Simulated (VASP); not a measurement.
# ZrHg3 (P4/mmm) in VASP: further runs

ZrHg3 is run at these levels: PBEsol; tasks: single point.

Everything below comes from runs of VASP 6.6.1. Logs are shortened: lines on timing, memory, paths and dates and some standing lists are left out, and cuts for length are marked.

## Step 1: The cell of the first run

It takes space group P4/mmm (No. 123, tetragonal). The conventional cell has a = 4.322 Å, b = 4.322 Å, c = 4.365 Å, α = 90.00°, β = 90.00°, γ = 90.00°. Zr (site symmetry 4/mmm) has 12 Hg at 3.06 to 3.07 Å within 4.0 Å. Within 4.0 Å of Hg (site symmetry mmm) lie 8 Hg at 3.06 to 3.07 Å and 4 Zr at 3.07 Å. Hg (site symmetry 4/mmm) has 4 Zr at 3.06 Å and 8 Hg at 3.07 Å within 4.0 Å.

## Step 2: Single point, PBEsol (equal xx and yy strain of -1 %)

File INCAR:

```
ALGO     = Normal         # electronic algorithm
EDIFF    = 1E-6           # SCF threshold, eV
ENCUT    = 520            # plane-wave cutoff, eV
GGA      = PS             # functional
ISIF     = 2              # what is computed and relaxed
ISMEAR   = -1             # smearing method
LASPH    = True           # aspherical terms in the spheres
LCHARG   = False          # write CHGCAR
LREAL    = False          # projectors in reciprocal space
LWAVE    = False          # write WAVECAR
NBANDS   = 32             # bands
NELM     = 100            # most SCF steps
PREC     = Accurate       # precision mode
SIGMA    = 0.05           # smearing width, eV
```

File KPOINTS:

```
k-points
0
Gamma
  8 8 8
```

File POSCAR:

```
ZrHg3
1.0
    4.3215480000      0.0000000000      0.0000000000
    0.0000000000      4.3215480000      0.0000000000
    0.0000000000      0.0000000000      4.3652000000
Zr Hg
1 3
Direct
    0.0000000000      0.0000000000      0.0000000000
    0.0000000000      0.5000000000      0.5000000000
    0.5000000000      0.0000000000      0.5000000000
    0.5000000000      0.5000000000      0.0000000000
```

Potentials or basis: VASP PAW PBE potentials, release 64 (Zr_sv, Hg).

Run with:

```bash
cat potpaw_PBE.64/Zr_sv/POTCAR potpaw_PBE.64/Hg/POTCAR > POTCAR
mpirun -np 1 vasp_std > vasp.out
```

OUTCAR:

```text
EDIFF = 1E-6
   ENCUT = 520
   GGA = PS
   ISIF = 2
   ISMEAR = -1
   LASPH = True
   LREAL = False
   NELM = 100
   PREC = Accurate

 ion  position               nearest neighbor table
   1  0.000  0.000  0.000-   4 3.06   4 3.06   4 3.06   4 3.06   3 3.07   2 3.07   3 3.07   2 3.07
                             3 3.07   2 3.07   3 3.07   2 3.07
   2  0.000  0.500  0.500-   3 3.06   3 3.06   3 3.06   3 3.06   4 3.07   1 3.07   1 3.07   1 3.07
                             4 3.07   4 3.07   4 3.07   1 3.07
   3  0.500  0.000  0.500-   2 3.06   2 3.06   2 3.06   2 3.06   4 3.07   1 3.07   4 3.07   4 3.07
                             1 3.07   4 3.07   1 3.07   1 3.07
   4  0.500  0.500  0.000-   1 3.06   1 3.06   1 3.06   1 3.06   3 3.07   2 3.07   3 3.07   3 3.07
                             3 3.07   2 3.07   2 3.07   2 3.07

  LATTYP: Found a simple tetragonal cell.
 ALAT       =     4.3215480000
 C/A-ratio  =     1.0101010101

  Lattice vectors:

 A1 = (   4.3215480000,   0.0000000000,   0.0000000000)
 A2 = (   0.0000000000,   4.3215480000,   0.0000000000)
 A3 = (   0.0000000000,   0.0000000000,   4.3652000000)

Analysis of symmetry for initial positions (statically):
=====================================================================
 Subroutine PRICEL returns:
 Original cell was already a primitive cell.

 Routine SETGRP: Setting up the symmetry group for a
 simple tetragonal supercell.

 Subroutine GETGRP returns: Found 16 space group operations
 (whereof 16 operations were pure point group operations)
 out of a pool of 16 trial point group operations.

The static configuration has the point symmetry D_4h.

Analysis of symmetry for dynamics (positions and initial velocities):
=====================================================================
 Subroutine PRICEL returns:
 Original cell was already a primitive cell.

 Routine SETGRP: Setting up the symmetry group for a
 simple tetragonal supercell.

 Subroutine GETGRP returns: Found 16 space group operations
 (whereof 16 operations were pure point group operations)
 out of a pool of 16 trial point group operations.

The dynamic configuration has the point symmetry D_4h.

 Subroutine INISYM returns: Found 16 space group operations
 (whereof 16 operations are pure point group operations),
 and found     1 'primitive' translations

----------------------------------------------------------------------------------------
[... 89 lines left out ...]
   ISTART =      0    job   : 0-new  1-cont  2-samecut
   ICHARG =      2    charge: 1-file 2-atom 10-const
   ISPIN  =      1    spin polarized calculation?
   LNONCOLLINEAR =      F non collinear calculations
   LSORBIT =      F    spin-orbit coupling
   LASPH  =      T    aspherical Exc in radial PAW
   ENCUT  =  520.0 eV  38.22 Ry    6.18 a.u.   8.04  8.04  8.12*2*pi/ulx,y,z
   NELM   =    100;   NELMIN=  2; NELMDL= -5     # of ELM steps
   EDIFF  = 0.1E-05   stopping-criterion for ELM
   LREAL  =      F    real-space projection
   EDIFFG = 0.1E-04   stopping-criterion for IOM
   NSW    =      0    number of steps for IOM
   IBRION =     -1    ionic relax: 0-MD 1-quasi-New 2-CG
   NFREE  =      0    steps in history (QN), initial steepest desc. (CG)
   ISIF   =      2    stress and relaxation
   ISYM   =      2    0-nonsym 1-usesym 2-fastsym
   POTIM  = 0.5000    time-step for ionic-motion
   TEBEG  =    0.0;   TEEND  =   0.0 temperature during run
   PSTRESS=    0.0 pullay stress
   NELECT =      48.0000    total number of electrons
   NUPDOWN=      -1.0000    fix difference up-down
   EMIN   =  10.00;   EMAX   =-10.00  energy-range for DOS
   EFERMI =   0.00;   METHOD = LEGACY
   ISMEAR =    -1;   SIGMA  =   0.05  broadening in eV -4-tet -1-fermi 0-gaus
   EFERMI_NEDOS =   21; number of points for ismear=-14 and -15
   IALGO  =     38    algorithm
   IMIX   =      4    mixing-type and parameters
     AMIX     =   0.40;   BMIX     =  1.00
     AMIX_MAG =   1.60;   BMIX_MAG =  1.00
  volume/ion in A,a.u.               =      20.38       137.54
  Fermi-wavevector in a.u.,A,eV,Ry     =   1.372127  2.592944 25.616130  1.882732
  Thomas-Fermi vector in A             =   2.497762
   LORBIT       =      0    0 simple, 1 ext, 2 COOP (PROOUT), +10 PAW based schemes
   GGA     = PS    functional components
   LHFCALC =     F    Hartree Fock is set to
   AEXX    =    0.0000 exact exchange contribution
   IVDW    =     0    specifies the selected vdW correction
   LEPSILON=     F    determine dielectric tensor
   LRPA    =     F    only Hartree local field effects (RPA)
 non-spin polarized calculation
  energy-cutoff  :      520.00
  volume of cell :       81.52
 maximum number of plane-waves:      2232
   NGX = 17   NGY = 17   NGZ = 17

 number of electron      48.0000002 magnetization

 Free energy of the ion-electron system (eV)
  ---------------------------------------------------
  ext. energy  EPLUGINS =         0.00000000
  ---------------------------------------------------
  free energy    TOTEN  =       -11.54287128 eV

  energy without entropy =      -11.51159258  energy(sigma->0) =      -11.52723193

 E-fermi :   5.5044     XC(G=0): -11.8886

 val. band max:        5.5000119399   @ k =   0.2500   0.2500   0.2500
 cond. band min:       5.5047398649   @ k =   0.2500   0.1250   0.0000
 fundamental gap:      0.0047279250
 Fermi energy:         5.5043896141

 k-point     1 :       0.0000    0.0000    0.0000
  band No.  band energies     occupation
      1     -43.6404      2.00000
      2     -21.6966      2.00000
      3     -21.6892      2.00000
      4     -21.6892      2.00000
      5      -4.2122      2.00000
      6      -3.0033      2.00000
[... 829 lines left out ...]
     31      11.9084      0.00000
     32      13.3075      0.00000

 [... further k-points ...]
[... 5 lines left out ...]
  --------------------------------------------------------------------------------------
  -------------------------------------------------------------------------------------
  Total        1.2605137      1.2605137      1.2599622      0.0000000      0.0000000      0.0000000
  in kB       24.7728125     24.7728125     24.7619742      0.0000000      0.0000000      0.0000000
  external PRESSURE =      24.7691998 kB  Pullay stress =       0.0000000 kB

 VOLUME and BASIS-vectors are now :
 -----------------------------------------------------------------------------
  energy-cutoff  :      520.00
  volume of cell :       81.52
      direct lattice vectors                 reciprocal lattice vectors
     4.321548000  0.000000000  0.000000000     0.231398564  0.000000000  0.000000000
     0.000000000  4.321548000  0.000000000     0.000000000  0.231398564  0.000000000
     0.000000000  0.000000000  4.365200000     0.000000000  0.000000000  0.229084578

 POSITION                                       TOTAL-FORCE (eV/Angst)
 -----------------------------------------------------------------------------------
      0.00000      0.00000      0.00000         0.000000      0.000000      0.000000
      0.00000      2.16077      2.18260         0.000000      0.000000      0.000000
      2.16077      0.00000      2.18260         0.000000      0.000000      0.000000
      2.16077      2.16077      0.00000         0.000000      0.000000      0.000000
 -----------------------------------------------------------------------------------
    total drift:                                0.000000     -0.000000     -0.000000

  FREE ENERGIE OF THE ION-ELECTRON SYSTEM (eV)
  ---------------------------------------------------
  free  energy   TOTEN  =       -11.5428712764 eV

  energy  without entropy=      -11.5115925756  energy(sigma->0) =      -11.52723193
```

Run time: 1.9 min. Hardware: 1 thread of Intel Xeon Platinum 8488C (Sapphire Rapids), shared host; peak memory 0.29 GiB.

What came out:

* Free energy: -11.5429 eV
* Pressure: 2.5 GPa
* Band gap on the k mesh: zero (bands 24 and 25 overlap by 2.08 eV)

Levels at points of the mesh, in eV from the Fermi level:
| k point | band 22 | band 23 | band 24 | band 25 | band 26 | band 27 |
| --- | --- | --- | --- | --- | --- | --- |
| (0.00, 0.00, 0.00) | -0.80 | -0.06 | 0.08 | 0.08 | 2.25 | 2.25 |
| (0.50, 0.00, 0.00) | -0.57 | -0.52 | -0.16 | 0.66 | 1.54 | 2.10 |
| (0.50, 0.50, 0.00) | -3.53 | -3.04 | 0.17 | 0.17 | 1.76 | 2.69 |
| (0.00, 0.00, 0.50) | -0.50 | -0.50 | -0.12 | 0.77 | 1.43 | 2.16 |
| (0.50, 0.00, 0.50) | -3.59 | -3.04 | 0.17 | 0.22 | 1.70 | 2.60 |
| (0.50, 0.50, 0.50) | -2.62 | -2.31 | -1.32 | -1.28 | -1.28 | 2.31 |

Caveat: the cell differs from its parent crystal (equal xx and yy strain of -1 %); the PAW data sets were made with another functional, which shifts forces and pressure a little; spin-orbit coupling is left out, which moves the levels of the heavy elements.

## Step 3: Single point, PBEsol (equal xx and yy strain of +1 %)

File INCAR:

```
SYSTEM = ZrHg3
PREC = Accurate
ENCUT = 520
EDIFF = 1E-6
ISMEAR = -1
SIGMA = 0.05
LREAL = .False.
LASPH = .True.
NELM = 60
ALGO = Normal
ISIF = 2
LWAVE = .False.
LCHARG = .True.
GGA = PS
LELF = .True.
LVHAR = .True.
NBANDS = 32
```

File KPOINTS:

```
regular mesh
0
Gamma
  8 8 8
  0 0 0
```

POSCAR, as its differences from that of step 2:

```diff
@@ -2,4 +2,4 @@
 1.0
-    4.3215480000      0.0000000000      0.0000000000
-    0.0000000000      4.3215480000      0.0000000000
+    4.4088520000      0.0000000000      0.0000000000
+    0.0000000000      4.4088520000      0.0000000000
     0.0000000000      0.0000000000      4.3652000000
```

Potentials or basis: VASP PAW PBE potentials, release 64 (Zr_sv, Hg).

Run with:

```bash
cat potpaw_PBE.64/Zr_sv/POTCAR potpaw_PBE.64/Hg/POTCAR > POTCAR
mpirun -np 1 vasp_std > vasp.out
```

Run time: 2.5 min. Hardware: 1 thread of Intel Xeon Platinum 8488C (Sapphire Rapids), shared host; peak memory 0.31 GiB.

It converged, with:

- Free energy: -11.5513 eV
- Pressure: -1.7 GPa
- Band gap on the k mesh: zero (bands 24 and 25 overlap by 2.01 eV)

Levels at points of the mesh, in eV from the Fermi level:
| k point | band 21 | band 22 | band 23 | band 24 | band 25 | band 26 | band 27 | band 28 |
| --- | --- | --- | --- | --- | --- | --- | --- | --- |
| (0.00, 0.00, 0.00) | -1.00 | -0.89 | 0.03 | 0.03 | 0.17 | 2.09 | 2.13 | 2.13 |
| (0.50, 0.00, 0.00) | -5.69 | -0.50 | -0.45 | -0.14 | 0.56 | 1.40 | 2.01 | 4.21 |
| (0.50, 0.50, 0.00) | -3.63 | -3.63 | -2.92 | 0.20 | 0.20 | 1.61 | 2.41 | 2.85 |
| (0.00, 0.00, 0.50) | -5.71 | -0.52 | -0.52 | -0.18 | 0.47 | 1.51 | 1.96 | 4.26 |
| (0.50, 0.00, 0.50) | -3.58 | -3.56 | -2.92 | 0.15 | 0.19 | 1.66 | 2.49 | 2.82 |
| (0.50, 0.50, 0.50) | -2.71 | -2.65 | -2.14 | -1.24 | -1.24 | -1.21 | 2.19 | 2.20 |

Caveat: the cell differs from its parent crystal (equal xx and yy strain of +1 %); the PAW data sets were made with another functional, which shifts forces and pressure a little; spin-orbit coupling is left out, which moves the levels of the heavy elements.

## Step 4: Single point, PBEsol (equal xx and yy strain of +2 %)

File INCAR:

```
SYSTEM = ZrHg3
PREC     = Accurate       ! precision mode
ENCUT    = 520            ! plane-wave cutoff, eV
EDIFF    = 1E-6           ! SCF threshold, eV
ISMEAR   = -1             ! smearing method
SIGMA    = 0.05           ! smearing width, eV
LREAL    = .False.        ! projectors in reciprocal space
LASPH    = .True.         ! aspherical terms in the spheres
NELM     = 100            ! most SCF steps
ALGO     = Normal         ! electronic algorithm
ISIF     = 2              ! what is computed and relaxed
LWAVE    = .False.        ! write WAVECAR
LCHARG   = .True.         ! write CHGCAR
GGA      = PS             ! functional
LELF     = .True.         ! ELF
LVHAR    = .True.       
NBANDS   = 32             ! bands
```

KPOINTS is that of step 3.

POSCAR, as its differences from that of step 3:

```diff
@@ -2,4 +2,4 @@
 1.0
-    4.4088520000      0.0000000000      0.0000000000
-    0.0000000000      4.4088520000      0.0000000000
+    4.4525040000      0.0000000000      0.0000000000
+    0.0000000000      4.4525040000      0.0000000000
     0.0000000000      0.0000000000      4.3652000000
```

Run with:

```bash
cat potpaw_PBE.64/Zr_sv/POTCAR potpaw_PBE.64/Hg/POTCAR > POTCAR
mpirun -np 1 vasp_std > vasp.out
```

Wall time 2.9 min (1 thread of Intel Xeon Platinum 8488C (Sapphire Rapids), shared host); peak memory 0.31 GiB.

Results (log left out):

| Property | Result |
| --- | --- |
| Free energy | -11.5253 eV |
| Pressure | -3.4 GPa |
| Band gap on the k mesh | zero (bands 24 and 25 overlap by 1.95 eV) |

Levels at points of the mesh, in eV from the Fermi level:
```tsv
k point	band 21	band 22	band 23	band 24	band 25	band 26	band 27	band 28
(0.00, 0.00, 0.00)	-1.10	-0.87	0.01	0.01	0.28	2.00	2.07	2.07
(0.50, 0.00, 0.00)	-5.68	-0.50	-0.40	-0.14	0.50	1.33	1.96	4.07
(0.50, 0.50, 0.00)	-3.68	-3.68	-2.87	0.21	0.21	1.54	2.27	2.81
(0.00, 0.00, 0.50)	-5.73	-0.53	-0.53	-0.20	0.33	1.54	1.87	4.18
(0.50, 0.00, 0.50)	-3.57	-3.55	-2.86	0.12	0.20	1.64	2.44	2.75
(0.50, 0.50, 0.50)	-2.75	-2.64	-2.05	-1.22	-1.22	-1.16	2.12	2.15
```

Caveat: the cell differs from its parent crystal (equal xx and yy strain of +2 %); the cell stands under tension; the PAW data sets were made with another functional, which shifts forces and pressure a little; spin-orbit coupling is left out, which moves the levels of the heavy elements.

## Step 5: Summary

| cell | gap on the mesh (eV) | pressure (GPa) |
| --- | --- | --- |
| a = 4.322, b = 4.322, c = 4.365 Å, 4 atoms | none | 2.5 |
| a = 4.409, b = 4.409, c = 4.365 Å, 4 atoms | none | -1.7 |
| a = 4.453, b = 4.453, c = 4.365 Å, 4 atoms | none | -3.4 |

Alike in all rows: task single point; level PBEsol; potentials or basis VASP PAW PBE potentials, release 64 (Zr_sv, Hg); no spin polarisation; k mesh 8 × 8 × 8; cutoff (eV) 520; smearing fermi-dirac 0.05 eV.

Caveats: the PAW data sets were made with another functional, which shifts forces and pressure a little; spin-orbit coupling is left out, which moves the levels of the heavy elements; the cell stands under tension (at least some runs).

Absolute energies hang on the potentials; compare differences alone.
